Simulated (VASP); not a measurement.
# CsCaBr3 (Pm-3m) in VASP: a series of runs

The runs below take CsCaBr3 through single point, with r2SCAN.

All numbers are computed with VASP 6.6.1; they aren't measurements. Logs are shortened: lines on timing, memory, paths and dates and some standing lists are left out, and cuts for length are marked.

**1. The cell of the first run**

The structure is cubic, space group Pm-3m (No. 221). Conventional cell: a = 5.464 Å, b = 5.464 Å, c = 5.464 Å, α = 90.00°, β = 90.00°, γ = 90.00°. Within 5.1 Å of Cs (site symmetry m-3m) lie 12 Br at 3.86 Å and 8 Ca at 4.73 Å. Within 3.6 Å of Ca (site symmetry m-3m) lie 6 Br at 2.73 Å. Within 3.6 Å of Br (site symmetry 4/mmm) lie 2 Ca at 2.73 Å.

**2. Single point, r2SCAN**

Contents of POSCAR:

```
CsCaBr3
1.0
    5.4643451454      0.0000000000      0.0000000000
    0.0000000000      5.4643451454      0.0000000000
    0.0000000000      0.0000000000      5.4643451454
Cs Ca Br
1 1 3
Direct
    0.0000000000      0.0000000000      0.0000000000
    0.5000000000      0.5000000000      0.5000000000
    0.5000000000      0.0000000000      0.5000000000
    0.0000000000      0.5000000000      0.5000000000
    0.5000000000      0.5000000000      0.0000000000
```

Contents of INCAR.step1:

```
  PREC = Accurate
  ENCUT = 520
  ISMEAR = 0
  SIGMA = 0.02
  LREAL = False
  LASPH = True
  NELM = 100
  NBANDS = 28
  GGA = PE
  ALGO = Normal
  EDIFF = 1E-4
  LWAVE = True
  LCHARG = False
```

Contents of INCAR.step2:

```
  PREC = Accurate
  ENCUT = 520
  EDIFF = 1E-6
  ISMEAR = 0
  SIGMA = 0.02
  LREAL = False
  LASPH = True
  NELM = 100
  ALGO = Normal
  ISIF = 2
  LWAVE = False
  LCHARG = True
  METAGGA = R2SCAN
  LMIXTAU = True
  LELF = True
  LVHAR = True
  NBANDS = 28
  ISTART = 1
```

Contents of KPOINTS:

```
regular mesh
0
Gamma
  4 4 4
```

Potentials or basis: VASP PAW PBE potentials, release 64 (Cs_sv, Ca_sv, Br).

Run with:

```bash
cat potpaw_PBE.64/Cs_sv/POTCAR potpaw_PBE.64/Ca_sv/POTCAR potpaw_PBE.64/Br/POTCAR > POTCAR
cp INCAR.step1 INCAR
mpirun -np 1 vasp_std > vasp.out
cp INCAR.step2 INCAR
mpirun -np 1 vasp_std > vasp.out
```

OUTCAR:

```text
PREC = Accurate
   ENCUT = 520
   EDIFF = 1E-6
   ISMEAR = 0
   LREAL = False
   LASPH = True
   NELM = 100
   ISIF = 2
   METAGGA = R2SCAN
   ISTART = 1

 ion  position               nearest neighbor table
   1  0.000  0.000  0.000-
   2  0.500  0.500  0.500-   3 2.73   4 2.73   5 2.73   5 2.73   3 2.73   4 2.73
   3  0.500  0.000  0.500-   2 2.73   2 2.73
   4  0.000  0.500  0.500-   2 2.73   2 2.73
   5  0.500  0.500  0.000-   2 2.73   2 2.73

  LATTYP: Found a simple cubic cell.
 ALAT       =     5.4643451454

  Lattice vectors:

 A1 = (   5.4643451454,   0.0000000000,   0.0000000000)
 A2 = (   0.0000000000,   5.4643451454,   0.0000000000)
 A3 = (   0.0000000000,   0.0000000000,   5.4643451454)

Analysis of symmetry for initial positions (statically):
=====================================================================
 Subroutine PRICEL returns:
 Original cell was already a primitive cell.

 Routine SETGRP: Setting up the symmetry group for a
 simple cubic supercell.

 Subroutine GETGRP returns: Found 48 space group operations
 (whereof 48 operations were pure point group operations)
 out of a pool of 48 trial point group operations.

The static configuration has the point symmetry O_h .

Analysis of symmetry for dynamics (positions and initial velocities):
=====================================================================
 Subroutine PRICEL returns:
 Original cell was already a primitive cell.

 Routine SETGRP: Setting up the symmetry group for a
 simple cubic supercell.

 Subroutine GETGRP returns: Found 48 space group operations
 (whereof 48 operations were pure point group operations)
 out of a pool of 48 trial point group operations.

The dynamic configuration has the point symmetry O_h .

 Subroutine INISYM returns: Found 48 space group operations
 (whereof 48 operations are pure point group operations),
 and found     1 'primitive' translations

----------------------------------------------------------------------------------------

                                     Primitive cell

  volume of cell :     163.1603

  direct lattice vectors                    reciprocal lattice vectors
[... 73 lines left out ...]
   LNONCOLLINEAR =      F non collinear calculations
   LSORBIT =      F    spin-orbit coupling
   LASPH  =      T    aspherical Exc in radial PAW
   ENCUT  =  520.0 eV  38.22 Ry    6.18 a.u.  10.16 10.16 10.16*2*pi/ulx,y,z
   NELM   =    100;   NELMIN=  2; NELMDL=  0     # of ELM steps
   EDIFF  = 0.1E-05   stopping-criterion for ELM
   LREAL  =      F    real-space projection
   EDIFFG = 0.1E-04   stopping-criterion for IOM
   NSW    =      0    number of steps for IOM
   IBRION =     -1    ionic relax: 0-MD 1-quasi-New 2-CG
   NFREE  =      0    steps in history (QN), initial steepest desc. (CG)
   ISIF   =      2    stress and relaxation
   ISYM   =      2    0-nonsym 1-usesym 2-fastsym
   POTIM  = 0.5000    time-step for ionic-motion
   TEBEG  =    0.0;   TEEND  =   0.0 temperature during run
   PSTRESS=    0.0 pullay stress
   NELECT =      40.0000    total number of electrons
   NUPDOWN=      -1.0000    fix difference up-down
   EMIN   =  10.00;   EMAX   =-10.00  energy-range for DOS
   EFERMI =   0.00;   METHOD = LEGACY
   ISMEAR =     0;   SIGMA  =   0.02  broadening in eV -4-tet -1-fermi 0-gaus
   EFERMI_NEDOS =   21; number of points for ismear=-14 and -15
   IALGO  =     38    algorithm
   IMIX   =      4    mixing-type and parameters
     AMIX     =   0.40;   BMIX     =  1.00
     AMIX_MAG =   1.60;   BMIX_MAG =  1.00
  volume/ion in A,a.u.               =      32.63       220.21
  Fermi-wavevector in a.u.,A,eV,Ry     =   1.024606  1.936224 14.283621  1.049817
  Thomas-Fermi vector in A             =   2.158402
   LORBIT       =      0    0 simple, 1 ext, 2 COOP (PROOUT), +10 PAW based schemes
   METAGGA = R2SCAN    functional components
   LHFCALC =     F    Hartree Fock is set to
   AEXX    =    0.0000 exact exchange contribution
   IVDW    =     0    specifies the selected vdW correction
   LEPSILON=     F    determine dielectric tensor
   LRPA    =     F    only Hartree local field effects (RPA)
 non-spin polarized calculation
 Gauss-broadening in eV      SIGMA  =   0.02
  energy-cutoff  :      520.00
  volume of cell :      163.16
 maximum number of plane-waves:      4428
 NGX is ok and might be reduce to    42
   NGX = 21   NGY = 21   NGZ = 21

 number of electron      40.0000008 magnetization

 Free energy of the ion-electron system (eV)
  ---------------------------------------------------
  ext. energy  EPLUGINS =         0.00000000
  ---------------------------------------------------
  free energy    TOTEN  =       -82.82489687 eV

  energy without entropy =      -82.82489687  energy(sigma->0) =      -82.82489687

 E-fermi :  -0.0814     XC(G=0):  -8.7489

 val. band max:       -0.1776360945   @ k =   0.5000   0.5000   0.5000
 cond. band min:       5.0521863023   @ k =   0.0000   0.0000   0.0000
 fundamental gap:      5.2298223968
 Fermi energy:        -0.0813825407

 k-point     1 :       0.0000    0.0000    0.0000
  band No.  band energies     occupation
      1     -40.1409      2.00000
      2     -20.3682      2.00000
      3     -20.3682      2.00000
      4     -20.3682      2.00000
      5     -20.2207      2.00000
      6     -13.9623      2.00000
[... 299 lines left out ...]
     27       7.4905      0.00000
     28       8.8816      0.00000

------------------------ aborting loop because EDIFF is reached ----------------------------------------

  FORCE on cell =-STRESS in cart. coord.  units (eV):
  Direction    XX          YY          ZZ          XY          YZ          ZX
  --------------------------------------------------------------------------------------
  -------------------------------------------------------------------------------------
  Total        4.2001232      4.2001232      4.2001232     -0.0000000      0.0000000      0.0000000
  in kB       41.2437589     41.2437589     41.2437589     -0.0000000      0.0000000      0.0000000
  external PRESSURE =      41.2437589 kB  Pullay stress =       0.0000000 kB

 VOLUME and BASIS-vectors are now :
 -----------------------------------------------------------------------------
  energy-cutoff  :      520.00
  volume of cell :      163.16
      direct lattice vectors                 reciprocal lattice vectors
     5.464345145  0.000000000  0.000000000     0.183004546  0.000000000  0.000000000
     0.000000000  5.464345145  0.000000000     0.000000000  0.183004546  0.000000000
     0.000000000  0.000000000  5.464345145     0.000000000  0.000000000  0.183004546

 POSITION                                       TOTAL-FORCE (eV/Angst)
 -----------------------------------------------------------------------------------
      0.00000      0.00000      0.00000         0.000000      0.000000      0.000000
      2.73217      2.73217      2.73217         0.000000      0.000000      0.000000
      2.73217      0.00000      2.73217         0.000000      0.000000      0.000000
      0.00000      2.73217      2.73217         0.000000      0.000000      0.000000
      2.73217      2.73217      0.00000         0.000000      0.000000      0.000000
 -----------------------------------------------------------------------------------
    total drift:                                0.000000     -0.000000     -0.000000

  FREE ENERGIE OF THE ION-ELECTRON SYSTEM (eV)
  ---------------------------------------------------
  free  energy   TOTEN  =       -82.8248968693 eV

  energy  without entropy=      -82.8248968693  energy(sigma->0) =      -82.82489687
```

OUTCAR.step1:

```text
PREC = Accurate
   ENCUT = 520
   ISMEAR = 0
   LREAL = False
   LASPH = True
[... 525 lines left out ...]
      2.73217      2.73217      2.73217         0.000000      0.000000      0.000000
      2.73217      0.00000      2.73217         0.000000      0.000000      0.000000
      0.00000      2.73217      2.73217         0.000000      0.000000      0.000000
      2.73217      2.73217      0.00000         0.000000      0.000000      0.000000
 -----------------------------------------------------------------------------------
    total drift:                                0.000000     -0.000000     -0.000000

  FREE ENERGIE OF THE ION-ELECTRON SYSTEM (eV)
  ---------------------------------------------------
  free  energy   TOTEN  =       -17.3115257628 eV

  energy  without entropy=      -17.3115257628  energy(sigma->0) =      -17.31152576
```

OSZICAR.step1:

```text
N       E                     dE             d eps       ncg     rms          rms(c)
DAV:   1     0.319421640838E+03    0.31942E+03   -0.17769E+04   560   0.125E+03
DAV:   2     0.820903378858E+01   -0.31121E+03   -0.30428E+03   752   0.277E+02
DAV:   3    -0.166289289261E+02   -0.24838E+02   -0.24758E+02   764   0.752E+01
DAV:   4    -0.176192778044E+02   -0.99035E+00   -0.98887E+00   984   0.119E+01
DAV:   5    -0.176379013858E+02   -0.18624E-01   -0.18623E-01   756   0.994E-01    0.435E+00
DAV:   6    -0.173706639613E+02    0.26724E+00   -0.39081E-01   700   0.257E+00    0.274E+00
DAV:   7    -0.173070994771E+02    0.63564E-01   -0.39518E-01   740   0.282E+00    0.814E-01
DAV:   8    -0.173107441103E+02   -0.36446E-02   -0.29087E-02   744   0.864E-01    0.123E-01
DAV:   9    -0.173112369576E+02   -0.49285E-03   -0.10377E-03   792   0.194E-01    0.788E-02
DAV:  10    -0.173115117895E+02   -0.27483E-03   -0.37732E-04   576   0.115E-01    0.136E-02
DAV:  11    -0.173115257628E+02   -0.13973E-04   -0.67188E-05   528   0.519E-02
   1 F= -.17311526E+02 E0= -.17311526E+02  d E =-.219313E-25
```

Run time: 1.9 min. Hardware: 1 thread of Intel Xeon Platinum 8559C (Emerald Rapids), shared host; peak memory 0.3 GiB.

What came out:

```
Free energy            : -82.8249 eV
Pressure               : 4.1 GPa
Band gap on the k mesh : 5.23 eV, indirect (least direct gap 5.46 eV)
```

Caveat: the PAW data sets were made with another functional, which shifts forces and pressure a little; spin-orbit coupling is left out, which moves the levels of the heavy elements.

[end of part 1 of 2]
